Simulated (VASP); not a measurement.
# GdSi2Ru2 (C2/m) in VASP: single point with LDA+U

Aim: the single point of GdSi2Ru2 with LDA+U.

Everything below comes from runs of VASP 6.6.1. Logs are shortened: lines on timing, memory, paths and dates and some standing lists are left out, and cuts for length are marked.

## Step 1: The cell of the first run

The typed cell holds 10 atoms: a = 4.118 Å, b = 5.570 Å, c = 11.145 Å, α = 136.64°, β = 68.32°, γ = 111.69°.

## Step 2: Single point, LDA+U, collinear spin, ferromagnetic start

INCAR

```
SYSTEM = GdSi2Ru2
PREC = Accurate
ENCUT = 520
EDIFF = 1E-7
ISMEAR = 0
SIGMA = 0.1
LREAL = .False.
LASPH = .True.
NELM = 150
ALGO = Normal
ISIF = 2
LWAVE = .False.
LCHARG = .False.
ISPIN = 2
MAGMOM = 7 7 0 0 0 0 0 0 0 0
LORBIT = 11
LMAXMIX = 6
LDAU = .True.
LDAUTYPE = 2
LDAUL = 3 -1 -1
LDAUU = 6 0 0
LDAUJ = 0 0 0
LDAUPRINT = 1
GGA = CA
NBANDS = 69
KPAR = 4
```

KPOINTS

```
Automatic mesh
0
Gamma
  6 6 6
  0 0 0
```

POSCAR

```
GdSi2Ru2
1.0
    0.0000000000      4.1178996573      0.0000000000
    2.0560699642     -2.0589498286      4.7493229104
    4.1194126443      4.1178996573     -9.5018072338
Gd Si Ru
2 4 4
Direct
    0.0000000000      0.0000000000      0.0000000000
    0.0000000000      0.0000000000      0.5000000000
    0.3680702405      0.3682029690      0.8160312440
    0.6319297595      0.6317970310      0.6839687560
    0.3680702405      0.3682029690      0.3160312440
    0.6319297595      0.6317970310      0.1839687560
    0.2498602329      0.7498708217      0.1250751779
    0.7501397671      0.2501291783      0.8749248221
    0.2498602329      0.7498708217      0.6250751779
    0.7501397671      0.2501291783      0.3749248221
```

Potentials or basis: VASP PAW PBE potentials, release 64 (Gd, Si, Ru_pv).

Command:

```console
> cat potpaw_PBE.64/Gd/POTCAR potpaw_PBE.64/Si/POTCAR potpaw_PBE.64/Ru_pv/POTCAR > POTCAR
> mpirun -np 4 vasp_std > vasp.out
```

OUTCAR:

```text
SYSTEM = GdSi2Ru2
   PREC = Accurate
   ENCUT = 520
   EDIFF = 1E-7
   ISMEAR = 0
   LREAL = .False.
   LASPH = .True.
   NELM = 150
   ISIF = 2
   ISPIN = 2
   LORBIT = 11
   GGA = CA

 ion  position               nearest neighbor table
   1  0.000  0.000  0.000-   7 3.14   8 3.14  10 3.14   9 3.14   8 3.14   7 3.14   8 3.14   7 3.14
                             6 3.17   3 3.17   6 3.17   3 3.17   4 3.17   5 3.17   5 3.17   4 3.17
   2  0.000  0.000  0.500-   9 3.14  10 3.14   8 3.14   7 3.14  10 3.14   9 3.14  10 3.14   9 3.14
                             4 3.17   5 3.17   4 3.17   5 3.17   6 3.17   3 3.17   6 3.17   3 3.17
   3  0.368  0.368  0.816-   8 2.34   8 2.34   9 2.34   7 2.34   4 2.51   1 3.17   1 3.17   2 3.17
                             2 3.17
   4  0.632  0.632  0.684-   9 2.34   9 2.34   8 2.34  10 2.34   3 2.51   2 3.17   2 3.17   1 3.17
                             1 3.17
   5  0.368  0.368  0.316-  10 2.34  10 2.34   7 2.34   9 2.34   6 2.51   2 3.17   2 3.17   1 3.17
                             1 3.17
   6  0.632  0.632  0.184-   7 2.34   7 2.34  10 2.34   8 2.34   5 2.51   1 3.17   1 3.17   2 3.17
                             2 3.17
   7  0.250  0.750  0.125-   6 2.34   6 2.34   5 2.34   3 2.34  10 2.91  10 2.91   8 2.91   8 2.91
                             1 3.14   2 3.14   1 3.14   1 3.14
   8  0.750  0.250  0.875-   3 2.34   3 2.34   4 2.34   6 2.34   9 2.91   9 2.91   7 2.91   7 2.91
                             1 3.14   2 3.14   1 3.14   1 3.14
   9  0.250  0.750  0.625-   4 2.34   4 2.34   3 2.34   5 2.34   8 2.91   8 2.91  10 2.91  10 2.91
                             2 3.14   1 3.14   2 3.14   2 3.14
  10  0.750  0.250  0.375-   5 2.34   5 2.34   6 2.34   4 2.34   7 2.91   7 2.91   9 2.91   9 2.91
                             2 3.14   1 3.14   2 3.14   2 3.14
[... 9 lines left out ...]
 A1 = (  -2.0560699642,  -2.0589498287,  -4.7493229104)
 A2 = (  -2.0560699642,   2.0589498286,  -4.7493229104)
 A3 = (   8.2315525727,   0.0000000001,  -0.0031614130)

Analysis of symmetry for initial positions (statically):
=====================================================================
 Subroutine PRICEL returns following result:

  LATTYP: Found a base centered monoclinic cell.
 ALAT       =    10.3505539571
 B/A-ratio  =     0.3978434076
 C/A-ratio  =     0.3976382913
 COS(beta)  =    -0.3969344626
[... 12 lines left out ...]
 Subroutine GETGRP returns: Found  4 space group operations
 (whereof  4 operations were pure point group operations)
 out of a pool of  4 trial point group operations.

The static configuration has the point symmetry C_2h.

Analysis of symmetry for dynamics (positions and initial velocities):
=====================================================================
 Subroutine PRICEL returns following result:

  LATTYP: Found a base centered monoclinic cell.
 ALAT       =    10.3505539571
 B/A-ratio  =     0.3978434076
 C/A-ratio  =     0.3976382913
 COS(beta)  =    -0.3969344626
[... 257 lines left out ...]
 occupancies and eigenvectors

  o =  0.0030  v =  0.0000  0.0000  0.0000  0.0000  0.0000  0.0000  0.0000  0.0000  0.0000 -0.0000 -0.0036  0.0349 -0.0088  0.9993      0.0000  0.0000  0.0000  0.0000  0.0000  0.0000  0.0000  0.0000  0.0000  0.0000  0.0000  0.0000  0.0000  0.0000
  o =  0.0030  v =  0.0000  0.0000  0.0000  0.0000  0.0000  0.0000  0.0000  0.9997 -0.0004 -0.0255  0.0000  0.0000 -0.0000 -0.0000      0.0000  0.0000  0.0000  0.0000  0.0000  0.0000  0.0000  0.0000  0.0000  0.0000  0.0000  0.0000  0.0000  0.0000
  o =  0.0044  v =  0.0000  0.0000  0.0000  0.0000  0.0000  0.0000  0.0000  0.0003  1.0000 -0.0050  0.0000 -0.0000  0.0000 -0.0000      0.0000  0.0000  0.0000  0.0000  0.0000  0.0000  0.0000  0.0000  0.0000  0.0000  0.0000  0.0000  0.0000  0.0000
  o =  0.0045  v =  0.0000  0.0000  0.0000  0.0000  0.0000  0.0000  0.0000 -0.0000  0.0000  0.0000 -0.9977  0.0041 -0.0681 -0.0043      0.0000  0.0000  0.0000  0.0000  0.0000  0.0000  0.0000  0.0000  0.0000  0.0000  0.0000  0.0000  0.0000  0.0000
  o =  0.0047  v =  0.0000  0.0000  0.0000  0.0000  0.0000  0.0000  0.0000  0.0000  0.0000  0.0000 -0.0683 -0.0333  0.9971  0.0097      0.0000  0.0000  0.0000  0.0000  0.0000  0.0000  0.0000  0.0000  0.0000  0.0000  0.0000  0.0000  0.0000  0.0000
  o =  0.0052  v =  0.0000  0.0000  0.0000  0.0000  0.0000  0.0000  0.0000 -0.0255 -0.0050 -0.9997 -0.0000  0.0000  0.0000 -0.0000      0.0000  0.0000  0.0000  0.0000  0.0000  0.0000  0.0000  0.0000  0.0000  0.0000  0.0000  0.0000  0.0000  0.0000
  o =  0.0052  v =  0.0000  0.0000  0.0000  0.0000  0.0000  0.0000  0.0000 -0.0000 -0.0000 -0.0000 -0.0020 -0.9988 -0.0338  0.0346      0.0000  0.0000  0.0000  0.0000  0.0000  0.0000  0.0000  0.0000  0.0000  0.0000  0.0000  0.0000  0.0000  0.0000
  o =  0.9895  v =  0.0000 -0.0000 -0.0000 -0.0010 -0.1117 -0.9831 -0.1448  0.0000  0.0000  0.0000  0.0000  0.0000  0.0000  0.0000      0.0000  0.0000  0.0000  0.0000  0.0000  0.0000  0.0000  0.0000  0.0000  0.0000  0.0000  0.0000  0.0000  0.0000
  o =  0.9896  v =  0.0000  0.0000 -0.0000  0.0016  0.5886 -0.1828  0.7874  0.0000  0.0000  0.0000  0.0000  0.0000  0.0000  0.0000      0.0000  0.0000  0.0000  0.0000  0.0000  0.0000  0.0000  0.0000  0.0000  0.0000  0.0000  0.0000  0.0000  0.0000
  o =  0.9896  v =  0.7983  0.0019 -0.6022 -0.0000 -0.0000  0.0000 -0.0000  0.0000  0.0000  0.0000  0.0000  0.0000  0.0000  0.0000      0.0000  0.0000  0.0000  0.0000  0.0000  0.0000  0.0000  0.0000  0.0000  0.0000  0.0000  0.0000  0.0000  0.0000
  o =  0.9909  v =  0.6022 -0.0137  0.7983 -0.0000 -0.0000 -0.0000  0.0000  0.0000  0.0000  0.0000  0.0000  0.0000  0.0000  0.0000      0.0000  0.0000  0.0000  0.0000  0.0000  0.0000  0.0000  0.0000  0.0000  0.0000  0.0000  0.0000  0.0000  0.0000
  o =  0.9910  v =  0.0000 -0.0000  0.0000 -0.0083  0.8006 -0.0027 -0.5991  0.0000  0.0000  0.0000  0.0000  0.0000  0.0000  0.0000      0.0000  0.0000  0.0000  0.0000  0.0000  0.0000  0.0000  0.0000  0.0000  0.0000  0.0000  0.0000  0.0000  0.0000
  o =  0.9912  v = -0.0067 -0.9999 -0.0121 -0.0000 -0.0000  0.0000  0.0000  0.0000  0.0000  0.0000  0.0000  0.0000  0.0000  0.0000      0.0000  0.0000  0.0000  0.0000  0.0000  0.0000  0.0000  0.0000  0.0000  0.0000  0.0000  0.0000  0.0000  0.0000
  o =  0.9913  v = -0.0000  0.0000 -0.0000 -1.0000 -0.0056  0.0007  0.0064  0.0000  0.0000  0.0000  0.0000  0.0000  0.0000  0.0000      0.0000  0.0000  0.0000  0.0000  0.0000  0.0000  0.0000  0.0000  0.0000  0.0000  0.0000  0.0000  0.0000  0.0000

 number of electron     107.9999986 magnetization      14.2477493

 Free energy of the ion-electron system (eV)
  ---------------------------------------------------
  ext. energy  EPLUGINS =         0.00000000
  ---------------------------------------------------
  free energy    TOTEN  =       -98.25074827 eV

  energy without entropy =      -98.23035526  energy(sigma->0) =      -98.24055176

 E-fermi :   8.4932     XC(G=0): -12.3585

 val. band max:        8.4910717373   @ k =   0.0000   0.0000   0.0000
 cond. band min:       8.5025866269   @ k =  -0.1667   0.0000   0.1667
 fundamental gap:      0.0115148896
 Fermi energy:         8.4932211856

 spin component 1

 k-point     1 :       0.0000    0.0000    0.0000
  band No.  band energies     occupation
      1     -36.0098      1.00000
      2     -36.0079      1.00000
      3     -33.5959      1.00000
      4     -33.5928      1.00000
      5     -33.4764      1.00000
      6     -33.4749      1.00000
[... 3305 lines left out ...]
     65      12.0072      0.00000
     66      12.0300      0.00000

 [... further k-points ...]

 [bands above 66 left out]

------------------------ aborting loop because EDIFF is reached ----------------------------------------

  FORCE on cell =-STRESS in cart. coord.  units (eV):
  Direction    XX          YY          ZZ          XY          YZ          ZX
  --------------------------------------------------------------------------------------
  -------------------------------------------------------------------------------------
  Total        1.2516596      1.2611850      0.8602588      0.0000000      0.0000000     -0.0031659
  in kB       12.4547614     12.5495445      8.5600888      0.0000000      0.0000000     -0.0315024
  external PRESSURE =      11.1881316 kB  Pullay stress =       0.0000000 kB

 VOLUME and BASIS-vectors are now :
 -----------------------------------------------------------------------------
  energy-cutoff  :      520.00
  volume of cell :      161.01
      direct lattice vectors                 reciprocal lattice vectors
     0.000000000  4.117899657  0.000000000     0.000040426  0.242842246  0.105260663
     2.056069964 -2.058949829  4.749322910     0.243007993  0.000000000  0.105353663
     4.119412644  4.117899657 -9.501807234     0.121463570  0.000000000 -0.052583832

 POSITION                                       TOTAL-FORCE (eV/Angst)
 -----------------------------------------------------------------------------------
      0.00000      0.00000      0.00000         0.000000      0.000000      0.000000
      2.05971      2.05895     -4.75090         0.000000      0.000000      0.000000
      4.11862      4.11790     -6.00506        -0.000455      0.000000      0.077373
      4.11657      4.11790     -3.49833         0.000455     -0.000000     -0.077373
      2.05891      2.05895     -1.25415        -0.000455      0.000000      0.077373
      2.05686      2.05895      1.25257         0.000455     -0.000000     -0.077373
      2.05702     -0.00000      2.37294         0.000417      0.000000      0.000231
      4.11846      6.17685     -7.12542        -0.000417     -0.000000     -0.000231
      4.11673      2.05895     -2.37797         0.000417      0.000000      0.000231
      2.05875      4.11790     -2.37452        -0.000417     -0.000000     -0.000231
 -----------------------------------------------------------------------------------
    total drift:                                0.000000      0.000000     -0.000000

  FREE ENERGIE OF THE ION-ELECTRON SYSTEM (eV)
  ---------------------------------------------------
  free  energy   TOTEN  =       -98.2507482656 eV

  energy  without entropy=      -98.2303552604  energy(sigma->0) =      -98.24055176

 total charge

# of ion       s       p       d       f       tot
--------------------------------------------------
    1        2.033   5.594   0.564   6.957  15.148
    2        2.033   5.594   0.564   6.957  15.148
    3        0.761   0.947   0.000   0.000   1.708
    4        0.761   0.947   0.000   0.000   1.708
    5        0.761   0.947   0.000   0.000   1.708
    6        0.761   0.947   0.000   0.000   1.708
    7        0.364   6.299   6.258   0.000  12.922
    8        0.364   6.299   6.258   0.000  12.922
    9        0.364   6.299   6.258   0.000  12.922
   10        0.364   6.299   6.258   0.000  12.922
--------------------------------------------------
tot          8.566  40.175  26.162  13.913  88.817

 magnetization (x)

# of ion       s       p       d       f       tot
--------------------------------------------------
    1       -0.001  -0.059   0.081   6.898   6.919
    2       -0.001  -0.059   0.081   6.898   6.919
    3       -0.003  -0.004   0.000   0.000  -0.006
    4       -0.003  -0.004   0.000   0.000  -0.006
    5       -0.003  -0.004   0.000   0.000  -0.006
    6       -0.003  -0.004   0.000   0.000  -0.006
    7       -0.002   0.002  -0.027   0.000  -0.027
    8       -0.002   0.002  -0.027   0.000  -0.027
    9       -0.002   0.002  -0.027   0.000  -0.027
   10       -0.002   0.002  -0.027   0.000  -0.027
--------------------------------------------------
tot         -0.020  -0.126   0.054  13.796  13.705
```

It took 9.7 min on 4 MPI ranks of Intel Xeon 6975P-C (Granite Rapids), shared host; peak memory 1.1 GiB.

What came out:

```yaml
Free_energy: -98.2507 eV
Pressure: 1.1 GPa
Largest_force: 0.077 eV/Å
Net_moment: 14.25 μB per cell
Site_moments: Gd +6.92; Si -0.01; Ru -0.03 μB
Valence_electrons_inside_the_program's_atomic_spheres: Gd 15.15; Si 1.71; Ru 12.92
```

Forces on the atoms (eV/Å):
```
Gd   0.000  0.000  0.000
Gd   0.000  0.000  0.000
Si   0.000  0.000  0.077
Si   0.000  0.000 -0.077
Si   0.000  0.000  0.077
Si   0.000  0.000 -0.077
Ru   0.000  0.000  0.000
Ru   0.000  0.000  0.000
Ru   0.000  0.000  0.000
Ru   0.000  0.000  0.000
```

Levels at points of the mesh, in eV from the Fermi level:
Spin up:
```csv
k point,band 58,band 59,band 60,band 61,band 62,band 63,band 64,band 65
"(0.00, 0.00, 0.00)",-0.53,-0.53,-0.50,-0.48,-0.42,0.00,0.75,1.54
"(0.50, 0.00, 0.00)",-0.77,-0.73,-0.70,-0.62,-0.55,-0.42,0.75,1.93
"(0.00, 0.50, 0.00)",-0.42,-0.03,0.58,0.59,0.75,1.17,1.54,2.33
"(0.00, 0.00, 0.50)",-0.83,-0.69,-0.69,-0.32,-0.32,0.78,0.78,1.31
"(0.50, 0.00, 0.50)",-1.41,-1.03,-1.03,-0.19,-0.19,0.66,0.66,1.97
"(0.00, 0.50, 0.50)",-0.84,-0.56,-0.56,1.25,1.25,1.57,1.57,2.18
```
Spin down:
```tsv
k point	band 43	band 44	band 45	band 46	band 47	band 48	band 49	band 50	band 51	band 52
(0.00, 0.00, 0.00)	-0.85	-0.44	-0.31	-0.31	-0.23	-0.17	0.13	1.03	1.52	2.63
(0.50, 0.00, 0.00)	-1.73	-0.86	-0.69	-0.59	-0.43	-0.42	-0.23	1.03	1.92	2.14
(0.00, 0.50, 0.00)	-0.86	-0.23	-0.04	0.59	0.60	1.03	1.48	1.52	2.70	2.79
(0.00, 0.00, 0.50)	-0.83	-0.83	-0.71	-0.71	-0.19	-0.19	0.93	0.93	1.52	1.52
(0.50, 0.00, 0.50)	-1.36	-1.36	-1.04	-1.04	-0.03	-0.03	0.78	0.78	2.09	2.09
(0.00, 0.50, 0.50)	-0.83	-0.83	-0.57	-0.57	1.45	1.45	1.46	1.46	2.35	2.35
```

Eigenvalues of the final occupation matrices:
```tsv
site	spin	trace	eigenvalues
site 1 f	1	6.93	0.99 0.99 0.99 0.99 0.99 0.99 0.99
site 1 f	2	0.03	0.00 0.00 0.00 0.00 0.00 0.01 0.01
site 2 f	1	6.93	0.99 0.99 0.99 0.99 0.99 0.99 0.99
site 2 f	2	0.03	0.00 0.00 0.00 0.00 0.00 0.01 0.01
```

Caveat: the PAW data sets were made with another functional, which shifts forces and pressure a little; spin-orbit coupling is left out, which moves the levels of the heavy elements. The state reached can hang on the start; a lower one may exist.
